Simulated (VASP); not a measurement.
# YbRh (Pm-3m) in VASP: further runs

The runs below take YbRh through single point, with r2SCAN.

Program: VASP 6.6.1. These are calculated values, not measurements. Logs are shortened: lines on timing, memory, paths and dates and some standing lists are left out, and cuts for length are marked.

## Step 1: The cell of the first run

The structure is cubic, space group Pm-3m (No. 221). Conventional cell: a = 3.264 Å, b = 3.264 Å, c = 3.264 Å, α = 90.00°, β = 90.00°, γ = 90.00°. Yb (site symmetry m-3m) has 8 Rh at 2.83 Å and 6 Yb at 3.26 Å within 3.7 Å. Within 3.7 Å of Rh (site symmetry m-3m) lie 8 Yb at 2.83 Å and 6 Rh at 3.26 Å.

## Step 2: Single point, r2SCAN

Contents of POSCAR:

```
YbRh
1.0
    3.2644591585      0.0000000000      0.0000000000
    0.0000000000      3.2644591585      0.0000000000
    0.0000000000      0.0000000000      3.2644591585
Yb Rh
1 1
Direct
    0.5000000000      0.5000000000      0.5000000000
    0.0000000000      0.0000000000      0.0000000000
```

Contents of INCAR.step1:

```
SYSTEM = YbRh
ALGO = Normal
EDIFF = 1E-4
ENCUT = 520
GGA = PE
ISMEAR = -1
LASPH = .True.
LCHARG = .False.
LREAL = .False.
LWAVE = .True.
NBANDS = 26
NELM = 60
PREC = Accurate
SIGMA = 0.1
```

Contents of INCAR.step2:

```
SYSTEM = YbRh
ALGO = Normal
EDIFF = 1E-7
ENCUT = 520
ISIF = 2
ISMEAR = -1
ISTART = 1
LASPH = .True.
LCHARG = .True.
LELF = .True.
LMIXTAU = .True.
LREAL = .False.
LVHAR = .True.
LWAVE = .False.
METAGGA = R2SCAN
NBANDS = 26
NELM = 60
PREC = Accurate
SIGMA = 0.1
```

Contents of KPOINTS:

```
k-points
0
Gamma
  7 7 7
  0 0 0
```

Potentials or basis: VASP PAW PBE potentials, release 64 (Yb, Rh_pv).

Started as:

```
> cat potpaw_PBE.64/Yb/POTCAR potpaw_PBE.64/Rh_pv/POTCAR > POTCAR
> cp INCAR.step1 INCAR
> mpirun -np 1 vasp_std > vasp.out
> cp INCAR.step2 INCAR
> mpirun -np 1 vasp_std > vasp.out
```

OUTCAR:

```text
SYSTEM = YbRh
   EDIFF = 1E-7
   ENCUT = 520
   ISIF = 2
   ISMEAR = -1
   ISTART = 1
   LASPH = .True.
   LREAL = .False.
   METAGGA = R2SCAN
   NELM = 60
   PREC = Accurate

 ion  position               nearest neighbor table
   1  0.500  0.500  0.500-   2 2.83   2 2.83   2 2.83   2 2.83   2 2.83   2 2.83   2 2.83   2 2.83

   2  0.000  0.000  0.000-   1 2.83   1 2.83   1 2.83   1 2.83   1 2.83   1 2.83   1 2.83   1 2.83

  LATTYP: Found a simple cubic cell.
 ALAT       =     3.2644591585

  Lattice vectors:

 A1 = (   3.2644591585,   0.0000000000,   0.0000000000)
 A2 = (   0.0000000000,   3.2644591585,   0.0000000000)
 A3 = (   0.0000000000,   0.0000000000,   3.2644591585)

Analysis of symmetry for initial positions (statically):
=====================================================================
 Subroutine PRICEL returns:
 Original cell was already a primitive cell.

 Routine SETGRP: Setting up the symmetry group for a
 simple cubic supercell.

 Subroutine GETGRP returns: Found 48 space group operations
 (whereof 48 operations were pure point group operations)
 out of a pool of 48 trial point group operations.

The static configuration has the point symmetry O_h .

Analysis of symmetry for dynamics (positions and initial velocities):
=====================================================================
 Subroutine PRICEL returns:
 Original cell was already a primitive cell.

 Routine SETGRP: Setting up the symmetry group for a
 simple cubic supercell.

 Subroutine GETGRP returns: Found 48 space group operations
 (whereof 48 operations were pure point group operations)
 out of a pool of 48 trial point group operations.

The dynamic configuration has the point symmetry O_h .

 Subroutine INISYM returns: Found 48 space group operations
 (whereof 48 operations are pure point group operations),
 and found     1 'primitive' translations

----------------------------------------------------------------------------------------

                                     Primitive cell

  volume of cell :      34.7883

  direct lattice vectors                    reciprocal lattice vectors
     3.264459158  0.000000000  0.000000000     0.306329457  0.000000000  0.000000000
     0.000000000  3.264459158  0.000000000     0.000000000  0.306329457  0.000000000
     0.000000000  0.000000000  3.264459158     0.000000000  0.000000000  0.306329457

  length of vectors
     3.264459158  3.264459158  3.264459158     0.306329457  0.306329457  0.306329457

  position of ions in fractional coordinates (direct lattice)
     0.500000000  0.500000000  0.500000000
     0.000000000  0.000000000  0.000000000

  ion indices of the primitive-cell ions
   primitive index   ion index
                 1           1
                 2           2

----------------------------------------------------------------------------------------

 KPOINTS: k-points

Automatic generation of k-mesh.
 Grid dimensions read from file:
 generate k-points for:    7    7    7

 Generating k-lattice:

  Cartesian coordinates                     Fractional coordinates (reciprocal lattice)
     0.043761351  0.000000000  0.000000000     0.142857143  0.000000000  0.000000000
     0.000000000  0.043761351  0.000000000     0.000000000  0.142857143  0.000000000
     0.000000000  0.000000000  0.043761351     0.000000000  0.000000000  0.142857143

  Length of vectors
     0.043761351  0.043761351  0.043761351

  Shift w.r.t. Gamma in fractional coordinates (k-lattice)
     0.000000000  0.000000000  0.000000000

 Subroutine IBZKPT returns following result:
 ===========================================

 Found     20 irreducible k-points:

 Following reciprocal coordinates:
            Coordinates               Weight
  0.000000  0.000000  0.000000      1.000000
  0.142857  0.000000  0.000000      6.000000
  0.285714  0.000000  0.000000      6.000000
  0.428571  0.000000  0.000000      6.000000
  0.142857  0.142857  0.000000     12.000000
  0.285714  0.142857  0.000000     24.000000
[... 12 lines left out ...]
  0.428571  0.428571  0.285714     24.000000
  0.428571  0.428571  0.428571      8.000000
   k-points           NKPTS =     20   k-points in BZ     NKDIM =     20   number of bands    NBANDS=     26
   number of dos      NEDOS =    301   number of ions     NIONS =      2
   total plane-waves  NPLWV =  13824
   dimension x,y,z NGX =    24 NGY =   24 NGZ =   24
   dimension x,y,z NGXF=    48 NGYF=   48 NGZF=   48
   ions per type =               1   1
   NGX,Y,Z   is equivalent  to a cutoff of  12.22, 12.22, 12.22 a.u.
   NGXF,Y,Z  is equivalent  to a cutoff of  24.44, 24.44, 24.44 a.u.
 SYSTEM =  YbRh
   PREC   = accura    normal or accurate (medium, high low for compatibility)
   ISTART =      1    job   : 0-new  1-cont  2-samecut
   ICHARG =      0    charge: 1-file 2-atom 10-const
   ISPIN  =      1    spin polarized calculation?
   LNONCOLLINEAR =      F non collinear calculations
   LSORBIT =      F    spin-orbit coupling
   LASPH  =      T    aspherical Exc in radial PAW
   ENCUT  =  520.0 eV  38.22 Ry    6.18 a.u.   6.07  6.07  6.07*2*pi/ulx,y,z
   NELM   =     60;   NELMIN=  2; NELMDL=  0     # of ELM steps
   EDIFF  = 0.1E-06   stopping-criterion for ELM
   LREAL  =      F    real-space projection
   EDIFFG = 0.1E-05   stopping-criterion for IOM
   NSW    =      0    number of steps for IOM
   IBRION =     -1    ionic relax: 0-MD 1-quasi-New 2-CG
   NFREE  =      0    steps in history (QN), initial steepest desc. (CG)
   ISIF   =      2    stress and relaxation
   ISYM   =      2    0-nonsym 1-usesym 2-fastsym
   POTIM  = 0.5000    time-step for ionic-motion
   TEBEG  =    0.0;   TEEND  =   0.0 temperature during run
   PSTRESS=    0.0 pullay stress
   NELECT =      39.0000    total number of electrons
   NUPDOWN=      -1.0000    fix difference up-down
   EMIN   =  10.00;   EMAX   =-10.00  energy-range for DOS
   EFERMI =   0.00;   METHOD = LEGACY
   ISMEAR =    -1;   SIGMA  =   0.10  broadening in eV -4-tet -1-fermi 0-gaus
   EFERMI_NEDOS =   21; number of points for ismear=-14 and -15
   IALGO  =     38    algorithm
   IMIX   =      4    mixing-type and parameters
     AMIX     =   0.40;   BMIX     =  1.00
     AMIX_MAG =   1.60;   BMIX_MAG =  1.00
  volume/ion in A,a.u.               =      17.39       117.38
  Fermi-wavevector in a.u.,A,eV,Ry     =   1.700664  3.213789 39.351549  2.892257
  Thomas-Fermi vector in A             =   2.780758
   LORBIT       =      0    0 simple, 1 ext, 2 COOP (PROOUT), +10 PAW based schemes
   METAGGA = R2SCAN    functional components
   LHFCALC =     F    Hartree Fock is set to
   AEXX    =    0.0000 exact exchange contribution
   IVDW    =     0    specifies the selected vdW correction
   LEPSILON=     F    determine dielectric tensor
   LRPA    =     F    only Hartree local field effects (RPA)
 non-spin polarized calculation
  energy-cutoff  :      520.00
  volume of cell :       34.79
 maximum number of plane-waves:       947
   NGX = 13   NGY = 13   NGZ = 13

 number of electron      39.0000001 magnetization

 Free energy of the ion-electron system (eV)
  ---------------------------------------------------
  ext. energy  EPLUGINS =         0.00000000
  ---------------------------------------------------
  free energy    TOTEN  =       -60.94918253 eV

  energy without entropy =      -60.77856803  energy(sigma->0) =      -60.86387528

 E-fermi :   6.2628     XC(G=0): -13.8447

 val. band max:        6.2212087154   @ k =   0.4286   0.0000   0.0000
 cond. band min:       6.3211488616   @ k =   0.4286   0.2857   0.1429
 fundamental gap:      0.0999401462
 Fermi energy:         6.2627586038

 k-point     1 :       0.0000    0.0000    0.0000
  band No.  band energies     occupation
      1     -46.4970      2.00000
      2     -40.8642      2.00000
      3     -40.8642      2.00000
      4     -40.8642      2.00000
      5     -17.8876      2.00000
      6     -17.8876      2.00000
[... 18 lines left out ...]
     25      15.2652      0.00000
     26      16.4696      0.00000

 k-point     2 :       0.1429    0.0000    0.0000
  band No.  band energies     occupation
      1     -46.4926      2.00000
      2     -40.8727      2.00000
      3     -40.8631      2.00000
      4     -40.8631      2.00000
      5     -18.0183      2.00000
      6     -17.8820      2.00000
[... 18 lines left out ...]
     25      15.0528      0.00000
     26      15.4627      0.00000

 k-point     3 :       0.2857    0.0000    0.0000
  band No.  band energies     occupation
      1     -46.4825      2.00000
      2     -40.8916      2.00000
      3     -40.8606      2.00000
      4     -40.8606      2.00000
      5     -18.3001      2.00000
      6     -17.8694      2.00000
[... 18 lines left out ...]
     25      14.5823      0.00000
     26      14.8323      0.00000

 k-point     4 :       0.4286    0.0000    0.0000
  band No.  band energies     occupation
      1     -46.4745      2.00000
      2     -40.9067      2.00000
      3     -40.8586      2.00000
      4     -40.8586      2.00000
      5     -18.5156      2.00000
      6     -17.8594      2.00000
[... 18 lines left out ...]
     25      14.2089      0.00000
     26      15.9416      0.00000
[... 380 lines left out ...]
      1     -46.4314      2.00000
      2     -40.9115      2.00000
      3     -40.8918      2.00000
      4     -40.8908      2.00000
      5     -18.3889      2.00000
      6     -18.1838      2.00000
[... 18 lines left out ...]
     25      14.3396      0.00000
     26      18.1632      0.00000

 k-point    19 :       0.4286    0.4286    0.2857
  band No.  band energies     occupation
      1     -46.4200      2.00000
      2     -40.9113      2.00000
      3     -40.9109      2.00000
      4     -40.8892      2.00000
      5     -18.3664      2.00000
      6     -18.3646      2.00000
[... 18 lines left out ...]
     25      15.2598      0.00000
     26      16.6648      0.00000

 k-point    20 :       0.4286    0.4286    0.4286
  band No.  band energies     occupation
      1     -46.4093      2.00000
      2     -40.9090      2.00000
      3     -40.9087      2.00000
      4     -40.9087      2.00000
      5     -18.3569      2.00000
      6     -18.3569      2.00000
[... 18 lines left out ...]
     25      15.3102      0.00000
     26      16.5496      0.00000

------------------------ aborting loop because EDIFF is reached ----------------------------------------

  FORCE on cell =-STRESS in cart. coord.  units (eV):
  Direction    XX          YY          ZZ          XY          YZ          ZX
  --------------------------------------------------------------------------------------
  -------------------------------------------------------------------------------------
  Total        2.5023990      2.5023990      2.5023990     -0.0000000     -0.0000000      0.0000000
  in kB      115.2480070    115.2480070    115.2480070     -0.0000000     -0.0000000      0.0000000
  external PRESSURE =     115.2480070 kB  Pullay stress =       0.0000000 kB

 VOLUME and BASIS-vectors are now :
 -----------------------------------------------------------------------------
  energy-cutoff  :      520.00
  volume of cell :       34.79
      direct lattice vectors                 reciprocal lattice vectors
     3.264459158  0.000000000  0.000000000     0.306329457  0.000000000  0.000000000
     0.000000000  3.264459158  0.000000000     0.000000000  0.306329457  0.000000000
     0.000000000  0.000000000  3.264459158     0.000000000  0.000000000  0.306329457

 POSITION                                       TOTAL-FORCE (eV/Angst)
 -----------------------------------------------------------------------------------
      1.63223      1.63223      1.63223         0.000000      0.000000      0.000000
      0.00000      0.00000      0.00000         0.000000      0.000000      0.000000
 -----------------------------------------------------------------------------------
    total drift:                                0.000000      0.000000     -0.000000

  FREE ENERGIE OF THE ION-ELECTRON SYSTEM (eV)
  ---------------------------------------------------
  free  energy   TOTEN  =       -60.9491825300 eV

  energy  without entropy=      -60.7785680287  energy(sigma->0) =      -60.86387528
```

Wall time 99 s (1 thread of AMD EPYC 7R43 (Zen 3), shared host); peak memory 0.13 GiB.

What came out:

* Free energy: -60.9492 eV
* Pressure: 11.5 GPa
* Band gap on the k mesh: zero (an odd number of electrons rules out a gap without spin polarisation)

Levels at points of the mesh, in eV from the Fermi level:
| k point | band 18 | band 19 | band 20 | band 21 | band 22 | band 23 |
| --- | --- | --- | --- | --- | --- | --- |
| (0.00, 0.00, 0.00) | -0.50 | -0.50 | -0.48 | 4.01 | 4.01 | 9.00 |

Caveat: the cell stands under pressure; the PAW data sets were made with another functional, which shifts forces and pressure a little; spin-orbit coupling is left out, which moves the levels of the heavy elements. Spin polarisation is off, so any magnetic state and its effect on volume and gap are missing.

[end of part 1 of 2]
